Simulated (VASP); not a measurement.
# ZnCdSO: pressure against volume scale, fitted and tested on a withheld row

System: ZnCdSO, 1 Cd, 1 Zn, 1 S and 1 O in the cell, space group P3m1. It takes the structure of a Materials Project entry for ZnCdSeS (space group 156 there), with some of its atoms replaced by other elements, volume scaled by an estimate. From the study “ZnCdSO: structure and properties in VASP”.

Method: optB86b-vdW; plane waves and PAW (Cd, Zn, S, O); invented cell (VASP 6.6.1). Settings shared by all rows: PAW release PBE 64, 7×7×4 k-mesh, ENCUT 520 eV, ISMEAR 0, SIGMA 0.05 eV. Semilocal functionals usually underestimate gaps. Spin-orbit coupling is left out; it would split some degenerate bands. All values are for a static lattice at zero temperature.

Results; the value marked ? is withheld:

```
volume scale  pressure (GPa)
        0.94               ?
        0.96            3.82
        0.98            1.79
           1            0.01
        1.02           -1.62
        1.04           -3.08
        1.06           -4.39
```

Q: Choose a law, fit it, and give the withheld pressure (volume scale = 0.94).

**Law.** The bulk modulus is B = −dP/d ln V, and it changes with volume, so the pressure is fitted as a parabola in u = ln(V/1). In symbols, P = c0 + c1 u + c2 u², with pressure in GPa.

**Fit.** Least squares on 6 rows gives c0 = 0.0036958, c1 = -85.8468 and c2 = 180.834.

```
volume scale          u  computed     fit  computed − fit
        0.96  -0.040822      3.82   3.809           0.011
        0.98  -0.020203      1.79   1.812          -0.022
           1          0      0.01   0.004           0.006
        1.02   0.019803     -1.62  -1.625           0.005
        1.04   0.039221     -3.08  -3.085           0.005
        1.06   0.058269     -4.39  -4.385          -0.005
```

At V = 1, where u = 0, the slope gives B = −dP/d ln V = 85.8 GPa. The fit crosses zero pressure at u = 4.3e-5, V = 1.

Shape and fractional positions are held, so this modulus can lie above that of a cell free to relax.

**Prediction.** At volume scale = 0.94, u = -0.061875, so the law predicts 6.008 GPa. The computed value is 6.11 GPa, 0.102 above the prediction (1.7 % of it). The row lies beyond the fitted rows, so this is an extrapolation. The miss is 9.4 times the rms residual of the fit, 0.011.

Wall times in the study that this comes from, which may hold more runs than are used here (VASP, SCF, optB86b-vdW, ZnCdSO, 4 atoms, k-mesh 7×7×4, cutoff 520 eV): 6 runs, 73 to 98 s each, on 2 MPI ranks of Intel Xeon Platinum 8259CL at 2.50GHz (Skylake/Cascade Lake), shared host.

[Lines on the potential files, build, host, timing and source positions are cut from VASP's logs without a mark.]

[Logs are printed without paths, hosts, clocks, repeated set-up lines and the standing remarks that a program may print on its own settings, such as how far it seeks lower states.]

[Hosts, paths, dates, database ids (printed as entryN), source tags and the programs' standing remarks are cut or masked in the printed files.]

[A measured line is paired with the nearest computed mode of its activity, which favours agreement.]

[In band tables of VASP the shares of atoms and orbitals are scaled to a sum of 1 inside the atoms' spheres.]
